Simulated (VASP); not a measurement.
# CrCl3 (R-3) in VASP: further runs

Runs on CrCl3. Level: PBEsol+U. Tasks: single point.

All numbers are computed with VASP 6.6.1; they aren't measurements. Logs are shortened: lines on timing, memory, paths and dates and some standing lists are left out, and cuts for length are marked.

## (1) The cell of the first run

The structure is trigonal, space group R-3 (No. 148). The conventional cell has a = 5.996 Å, b = 5.996 Å, c = 17.885 Å, α = 90.00°, β = 90.00°, γ = 120.00°. Cr (site symmetry 3) has 6 Cl at 2.35 Å within 3.1 Å. Cl (site symmetry 1) has 2 Cr at 2.35 Å within 3.1 Å.

## (2) Single point, PBEsol+U, collinear spin, ferromagnetic start

File INCAR:

```
SYSTEM = CrCl3
  PREC = Accurate
  ENCUT = 520
  EDIFF = 1E-7
  ISMEAR = -1
  SIGMA = 0.01
  LREAL = .False.
  LASPH = .True.
  NELM = 150
  ALGO = Normal
  ISIF = 2
  LWAVE = .False.
  LCHARG = .False.
  ISPIN = 2
  MAGMOM = 3 3 0 0 0 0 0 0
  LORBIT = 11
  LMAXMIX = 4
  LDAU = .True.
  LDAUTYPE = 2
  LDAUL = 2 -1
  LDAUU = 3.5 0
  LDAUJ = 0 0
  LDAUPRINT = 1
  GGA = PS
  NBANDS = 47
```

File KPOINTS:

```
Automatic mesh
0
Gamma
  3 3 3
  0 0 0
```

File POSCAR:

```
CrCl3
1.0
    2.9980550308      1.7309278791      5.9617363935
   -2.9980550308      1.7309278791      5.9617363935
    0.0000000000     -3.4618557582      5.9617363935
Cr Cl
2 6
Direct
    0.3334436241      0.3334436241      0.3334436241
    0.6665563759      0.6665563759      0.6665563759
    0.9259821030      0.2806832519      0.5704101808
    0.4295898192      0.0740178970      0.7193167481
    0.0740178970      0.7193167481      0.4295898192
    0.2806832519      0.5704101808      0.9259821030
    0.7193167481      0.4295898192      0.0740178970
    0.5704101808      0.9259821030      0.2806832519
```

Potentials or basis: VASP PAW PBE potentials, release 64 (Cr_pv, Cl).

The run is started by

```
> cat potpaw_PBE.64/Cr_pv/POTCAR potpaw_PBE.64/Cl/POTCAR > POTCAR
> mpirun -np 1 vasp_std > vasp.out
```

OUTCAR:

```text
SYSTEM = CrCl3
   PREC = Accurate
   ENCUT = 520
   EDIFF = 1E-7
   ISMEAR = -1
   LREAL = .False.
   LASPH = .True.
   NELM = 150
   ISIF = 2
   ISPIN = 2
   LORBIT = 11
   GGA = PS

 ion  position               nearest neighbor table
   1  0.333  0.333  0.333-   5 2.35   4 2.35   7 2.35   8 2.35   3 2.35   6 2.35
   2  0.667  0.667  0.667-   3 2.35   8 2.35   6 2.35   4 2.35   5 2.35   7 2.35
   3  0.926  0.281  0.570-   2 2.35   1 2.35
   4  0.430  0.074  0.719-   1 2.35   2 2.35
   5  0.074  0.719  0.430-   1 2.35   2 2.35
   6  0.281  0.570  0.926-   2 2.35   1 2.35
   7  0.719  0.430  0.074-   1 2.35   2 2.35
   8  0.570  0.926  0.281-   2 2.35   1 2.35

  LATTYP: Found a trigonal (rhomboedric) cell.
 ALAT       =     6.8939644702
 COS(alpha) =     0.6217568126

  Lattice vectors:

 A1 = (   2.9980550308,   1.7309278791,   5.9617363935)
 A2 = (  -2.9980550308,   1.7309278791,   5.9617363935)
 A3 = (   0.0000000000,  -3.4618557582,   5.9617363935)

Analysis of symmetry for initial positions (statically):
=====================================================================
 Subroutine PRICEL returns:
 Original cell was already a primitive cell.

 Routine SETGRP: Setting up the symmetry group for a
 trigonal (rhombohedral) supercell.

 Subroutine GETGRP returns: Found  6 space group operations
 (whereof  6 operations were pure point group operations)
 out of a pool of 12 trial point group operations.

The static configuration has the point symmetry S_6 .

Analysis of symmetry for dynamics (positions and initial velocities):
=====================================================================
 Subroutine PRICEL returns:
 Original cell was already a primitive cell.

 Routine SETGRP: Setting up the symmetry group for a
 trigonal (rhombohedral) supercell.

 Subroutine GETGRP returns: Found  6 space group operations
 (whereof  6 operations were pure point group operations)
 out of a pool of 12 trial point group operations.

The dynamic configuration has the point symmetry S_6 .

Analysis of structural, dynamic, and magnetic symmetry:
=====================================================================
 Subroutine PRICEL returns:
 Original cell was already a primitive cell.

 Routine SETGRP: Setting up the symmetry group for a
 trigonal (rhombohedral) supercell.

 Subroutine GETGRP returns: Found  6 space group operations
 (whereof  6 operations were pure point group operations)
 out of a pool of 12 trial point group operations.

The overall configuration has the point symmetry S_6 .

 Subroutine INISYM returns: Found  6 space group operations
 (whereof  6 operations are pure point group operations),
 and found     1 'primitive' translations

----------------------------------------------------------------------------------------

                                     Primitive cell

  volume of cell :     185.6276

  direct lattice vectors                    reciprocal lattice vectors
     2.998055031  1.730927879  5.961736393     0.166774791  0.096287470  0.055912122
    -2.998055031  1.730927879  5.961736393    -0.166774791  0.096287470  0.055912122
     0.000000000 -3.461855758  5.961736393     0.000000000 -0.192574941  0.055912122

  length of vectors
     6.893964470  6.893964470  6.893964470     0.200527487  0.200527487  0.200527487

  position of ions in fractional coordinates (direct lattice)
     0.333443624  0.333443624  0.333443624
     0.666556376  0.666556376  0.666556376
     0.925982103  0.280683252  0.570410181
     0.429589819  0.074017897  0.719316748
     0.074017897  0.719316748  0.429589819
     0.280683252  0.570410181  0.925982103
     0.719316748  0.429589819  0.074017897
     0.570410181  0.925982103  0.280683252

  ion indices of the primitive-cell ions
   primitive index   ion index
                 1           1
                 2           2
[... 108 lines left out ...]
 -0.2785  0.5408  0.0000 -0.0000  0.0003
  0.0000  0.0000  0.9320  0.0000  0.0000
  0.0003 -0.0000  0.0000  0.5408  0.2785
 -0.0000  0.0003  0.0000  0.2785  0.7349

spin component  2

  0.0920  0.0721  0.0000 -0.0001 -0.0000
  0.0721  0.1404 -0.0000 -0.0000 -0.0001
  0.0000 -0.0000  0.0364 -0.0000  0.0000
 -0.0001 -0.0000 -0.0000  0.1404 -0.0721
 -0.0000 -0.0001  0.0000 -0.0721  0.0920

 occupancies and eigenvectors

  o =  0.0364  v =  0.0000  0.0000  0.0000  0.0000  0.0000  0.0000  0.0000 -1.0000  0.0000  0.0000      0.0000  0.0000  0.0000  0.0000  0.0000  0.0000  0.0000  0.0000  0.0000  0.0000
  o =  0.0401  v =  0.0000  0.0000  0.0000  0.0000  0.0000 -0.0009  0.0001 -0.0000 -0.5839 -0.8118      0.0000  0.0000  0.0000  0.0000  0.0000  0.0000  0.0000  0.0000  0.0000  0.0000
  o =  0.0401  v =  0.0000  0.0000  0.0000  0.0000  0.0000 -0.8118  0.5839  0.0000  0.0001  0.0009      0.0000  0.0000  0.0000  0.0000  0.0000  0.0000  0.0000  0.0000  0.0000  0.0000
  o =  0.1923  v =  0.0000  0.0000  0.0000  0.0000  0.0000  0.0006  0.0000  0.0000 -0.8118  0.5839      0.0000  0.0000  0.0000  0.0000  0.0000  0.0000  0.0000  0.0000  0.0000  0.0000
  o =  0.1923  v =  0.0000  0.0000  0.0000  0.0000  0.0000 -0.5839 -0.8118  0.0000 -0.0000  0.0006      0.0000  0.0000  0.0000  0.0000  0.0000  0.0000  0.0000  0.0000  0.0000  0.0000
  o =  0.3429  v =  0.0007  0.0000 -0.0000 -0.8152  0.5792  0.0000  0.0000  0.0000  0.0000  0.0000      0.0000  0.0000  0.0000  0.0000  0.0000  0.0000  0.0000  0.0000  0.0000  0.0000
  o =  0.3429  v = -0.5792 -0.8152 -0.0000 -0.0000  0.0007  0.0000  0.0000  0.0000  0.0000  0.0000      0.0000  0.0000  0.0000  0.0000  0.0000  0.0000  0.0000  0.0000  0.0000  0.0000
  o =  0.9320  v =  0.0000  0.0000 -1.0000  0.0000  0.0000  0.0000  0.0000  0.0000  0.0000  0.0000      0.0000  0.0000  0.0000  0.0000  0.0000  0.0000  0.0000  0.0000  0.0000  0.0000
  o =  0.9328  v = -0.0009  0.0000 -0.0000 -0.5792 -0.8152  0.0000  0.0000  0.0000  0.0000  0.0000      0.0000  0.0000  0.0000  0.0000  0.0000  0.0000  0.0000  0.0000  0.0000  0.0000
  o =  0.9328  v =  0.8152 -0.5792 -0.0000 -0.0000 -0.0009  0.0000  0.0000  0.0000  0.0000  0.0000      0.0000  0.0000  0.0000  0.0000  0.0000  0.0000  0.0000  0.0000  0.0000  0.0000

atom =   2  type =  1  l = 2

 onsite density matrix

spin component  1

  0.7349 -0.2785  0.0000  0.0003 -0.0000
 -0.2785  0.5408  0.0000 -0.0000  0.0003
  0.0000  0.0000  0.9320  0.0000  0.0000
  0.0003 -0.0000  0.0000  0.5408  0.2785
 -0.0000  0.0003  0.0000  0.2785  0.7349

spin component  2

  0.0920  0.0721  0.0000 -0.0001 -0.0000
  0.0721  0.1404 -0.0000 -0.0000 -0.0001
  0.0000 -0.0000  0.0364 -0.0000  0.0000
 -0.0001 -0.0000 -0.0000  0.1404 -0.0721
 -0.0000 -0.0001  0.0000 -0.0721  0.0920

 occupancies and eigenvectors

  o =  0.0364  v =  0.0000  0.0000  0.0000  0.0000  0.0000  0.0000  0.0000 -1.0000  0.0000  0.0000      0.0000  0.0000  0.0000  0.0000  0.0000  0.0000  0.0000  0.0000  0.0000  0.0000
  o =  0.0401  v =  0.0000  0.0000  0.0000  0.0000  0.0000 -0.0009  0.0001 -0.0000 -0.5839 -0.8118      0.0000  0.0000  0.0000  0.0000  0.0000  0.0000  0.0000  0.0000  0.0000  0.0000
  o =  0.0401  v =  0.0000  0.0000  0.0000  0.0000  0.0000 -0.8118  0.5839  0.0000  0.0001  0.0009      0.0000  0.0000  0.0000  0.0000  0.0000  0.0000  0.0000  0.0000  0.0000  0.0000
  o =  0.1923  v =  0.0000  0.0000  0.0000  0.0000  0.0000  0.0006  0.0000  0.0000 -0.8118  0.5839      0.0000  0.0000  0.0000  0.0000  0.0000  0.0000  0.0000  0.0000  0.0000  0.0000
  o =  0.1923  v =  0.0000  0.0000  0.0000  0.0000  0.0000 -0.5839 -0.8118  0.0000 -0.0000  0.0006      0.0000  0.0000  0.0000  0.0000  0.0000  0.0000  0.0000  0.0000  0.0000  0.0000
  o =  0.3429  v =  0.0007  0.0000 -0.0000 -0.8152  0.5792  0.0000  0.0000  0.0000  0.0000  0.0000      0.0000  0.0000  0.0000  0.0000  0.0000  0.0000  0.0000  0.0000  0.0000  0.0000
  o =  0.3429  v = -0.5792 -0.8152 -0.0000 -0.0000  0.0007  0.0000  0.0000  0.0000  0.0000  0.0000      0.0000  0.0000  0.0000  0.0000  0.0000  0.0000  0.0000  0.0000  0.0000  0.0000
  o =  0.9320  v =  0.0000  0.0000 -1.0000  0.0000  0.0000  0.0000  0.0000  0.0000  0.0000  0.0000      0.0000  0.0000  0.0000  0.0000  0.0000  0.0000  0.0000  0.0000  0.0000  0.0000
  o =  0.9328  v = -0.0009  0.0000 -0.0000 -0.5792 -0.8152  0.0000  0.0000  0.0000  0.0000  0.0000      0.0000  0.0000  0.0000  0.0000  0.0000  0.0000  0.0000  0.0000  0.0000  0.0000
  o =  0.9328  v =  0.8152 -0.5792 -0.0000 -0.0000 -0.0009  0.0000  0.0000  0.0000  0.0000  0.0000      0.0000  0.0000  0.0000  0.0000  0.0000  0.0000  0.0000  0.0000  0.0000  0.0000

 number of electron      66.0000001 magnetization       6.0000002

 Free energy of the ion-electron system (eV)
  ---------------------------------------------------
  ext. energy  EPLUGINS =         0.00000000
  ---------------------------------------------------
  free energy    TOTEN  =       -37.32525683 eV

  energy without entropy =      -37.32525683  energy(sigma->0) =      -37.32525683

 E-fermi :   1.1459     XC(G=0):  -8.9329

 val. band max:        0.8641424963   @ k =   0.3333  -0.0000   0.0000
 cond. band min:       3.4650141387   @ k =  -0.3333   0.3333   0.0000
 fundamental gap:      2.6008716424
 Fermi energy:         1.1459290594

 spin component 1

 k-point     1 :       0.0000    0.0000    0.0000
  band No.  band energies     occupation
      1     -42.5902      1.00000
      2     -42.5902      1.00000
      3     -42.5825      1.00000
      4     -42.5784      1.00000
      5     -42.5754      1.00000
      6     -42.5754      1.00000
[... 277 lines left out ...]
     44       9.7005      0.00000
     45       9.8419      0.00000
 Fermi energy:         1.1459290594

 spin component 2

 k-point     1 :       0.0000    0.0000    0.0000
  band No.  band energies     occupation
      1     -39.5373      1.00000
      2     -39.5373      1.00000
      3     -39.5195      1.00000
      4     -39.5189      1.00000
      5     -39.5189      1.00000
      6     -39.5140      1.00000
[... 277 lines left out ...]
     44      10.3476      0.00000
     45      10.5260      0.00000
 [bands above 45 left out]

------------------------ aborting loop because EDIFF is reached ----------------------------------------

  FORCE on cell =-STRESS in cart. coord.  units (eV):
  Direction    XX          YY          ZZ          XY          YZ          ZX
  --------------------------------------------------------------------------------------
  -------------------------------------------------------------------------------------
  Total        0.2966859      0.2966859      0.7304890     -0.0000002     -0.0000000      0.0000000
  in kB        2.5607363      2.5607363      6.3049506     -0.0000014     -0.0000000      0.0000000
  external PRESSURE =       3.8088078 kB  Pullay stress =       0.0000000 kB

 VOLUME and BASIS-vectors are now :
 -----------------------------------------------------------------------------
  energy-cutoff  :      520.00
  volume of cell :      185.63
      direct lattice vectors                 reciprocal lattice vectors
     2.998055031  1.730927879  5.961736393     0.166774791  0.096287470  0.055912122
    -2.998055031  1.730927879  5.961736393    -0.166774791  0.096287470  0.055912122
     0.000000000 -3.461855758  5.961736393     0.000000000 -0.192574941  0.055912122

 POSITION                                       TOTAL-FORCE (eV/Angst)
 -----------------------------------------------------------------------------------
      0.00000      0.00000      5.96371        -0.000000     -0.000000     -0.006790
      0.00000      0.00000     11.92150        -0.000000     -0.000000      0.006790
      1.93464      0.11397     10.59446         0.013553     -0.020306     -0.063480
      1.06602     -1.61846      7.29075        -0.010809     -0.021891      0.063480
     -1.93464     -0.11397      7.29075        -0.013553      0.020306      0.063480
     -0.86862     -1.73244     10.59446        -0.024363     -0.001584     -0.063480
      0.86862      1.73244      7.29075         0.024363      0.001584      0.063480
     -1.06602      1.61846     10.59446         0.010809      0.021891     -0.063480
 -----------------------------------------------------------------------------------
    total drift:                                0.000000      0.000000     -0.000000

  FREE ENERGIE OF THE ION-ELECTRON SYSTEM (eV)
  ---------------------------------------------------
  free  energy   TOTEN  =       -37.3252568315 eV

  energy  without entropy=      -37.3252568315  energy(sigma->0) =      -37.32525683

 total charge

# of ion       s       p       d       tot
------------------------------------------
    1        0.274   6.287   3.959  10.520
    2        0.274   6.287   3.959  10.520
    3        1.594   3.503   0.000   5.097
    4        1.594   3.503   0.000   5.097
    5        1.594   3.503   0.000   5.097
    6        1.594   3.503   0.000   5.097
    7        1.594   3.503   0.000   5.097
    8        1.594   3.503   0.000   5.097
--------------------------------------------------
tot         10.109  33.593   7.918  51.620

 magnetization (x)

# of ion       s       p       d       tot
------------------------------------------
    1        0.026   0.033   2.975   3.033
    2        0.026   0.033   2.975   3.033
    3       -0.001  -0.055   0.000  -0.056
    4       -0.001  -0.055   0.000  -0.056
    5       -0.001  -0.055   0.000  -0.056
    6       -0.001  -0.055   0.000  -0.056
    7       -0.001  -0.055   0.000  -0.056
    8       -0.001  -0.055   0.000  -0.056
--------------------------------------------------
tot          0.044  -0.265   5.950   5.729
```

Run time: 4.4 min. Hardware: 1 thread of Intel Xeon Platinum 8259CL at 2.50GHz (Skylake/Cascade Lake), shared host; peak memory 0.52 GiB.

What came out:

| Property | Result |
| --- | --- |
| Free energy | -37.3253 eV |
| Pressure | 0.4 GPa |
| Largest force | 0.068 eV/Å |
| Band gap on the k mesh | 2.60 eV, indirect (least direct gap 2.62 eV) |
| Net moment | 6.00 μB per cell |
| Site moments | Cr +3.03; Cl -0.06 μB |
| Valence electrons inside the program's atomic spheres | Cr 10.52; Cl 5.10 |

Forces on the atoms (eV/Å):
```
Cr   0.000  0.000 -0.007
Cr   0.000  0.000  0.007
Cl   0.014 -0.020 -0.063
Cl  -0.011 -0.022  0.063
Cl  -0.014  0.020  0.063
Cl  -0.024 -0.002 -0.063
Cl   0.024  0.002  0.063
Cl   0.011  0.022 -0.063
```

Eigenvalues of the final occupation matrices:
```
    site  spin  trace               eigenvalues
site 1 d     1   3.48  0.34 0.34 0.93 0.93 0.93
site 1 d     2   0.50  0.04 0.04 0.04 0.19 0.19
site 2 d     1   3.48  0.34 0.34 0.93 0.93 0.93
site 2 d     2   0.50  0.04 0.04 0.04 0.19 0.19
```

Caveat: the PAW data sets were made with another functional, which shifts forces and pressure a little; only a ferromagnetic start was run, and an antiferromagnetic order may lie lower in energy. A k mesh can miss the band edges.

[end of part 1 of 2]
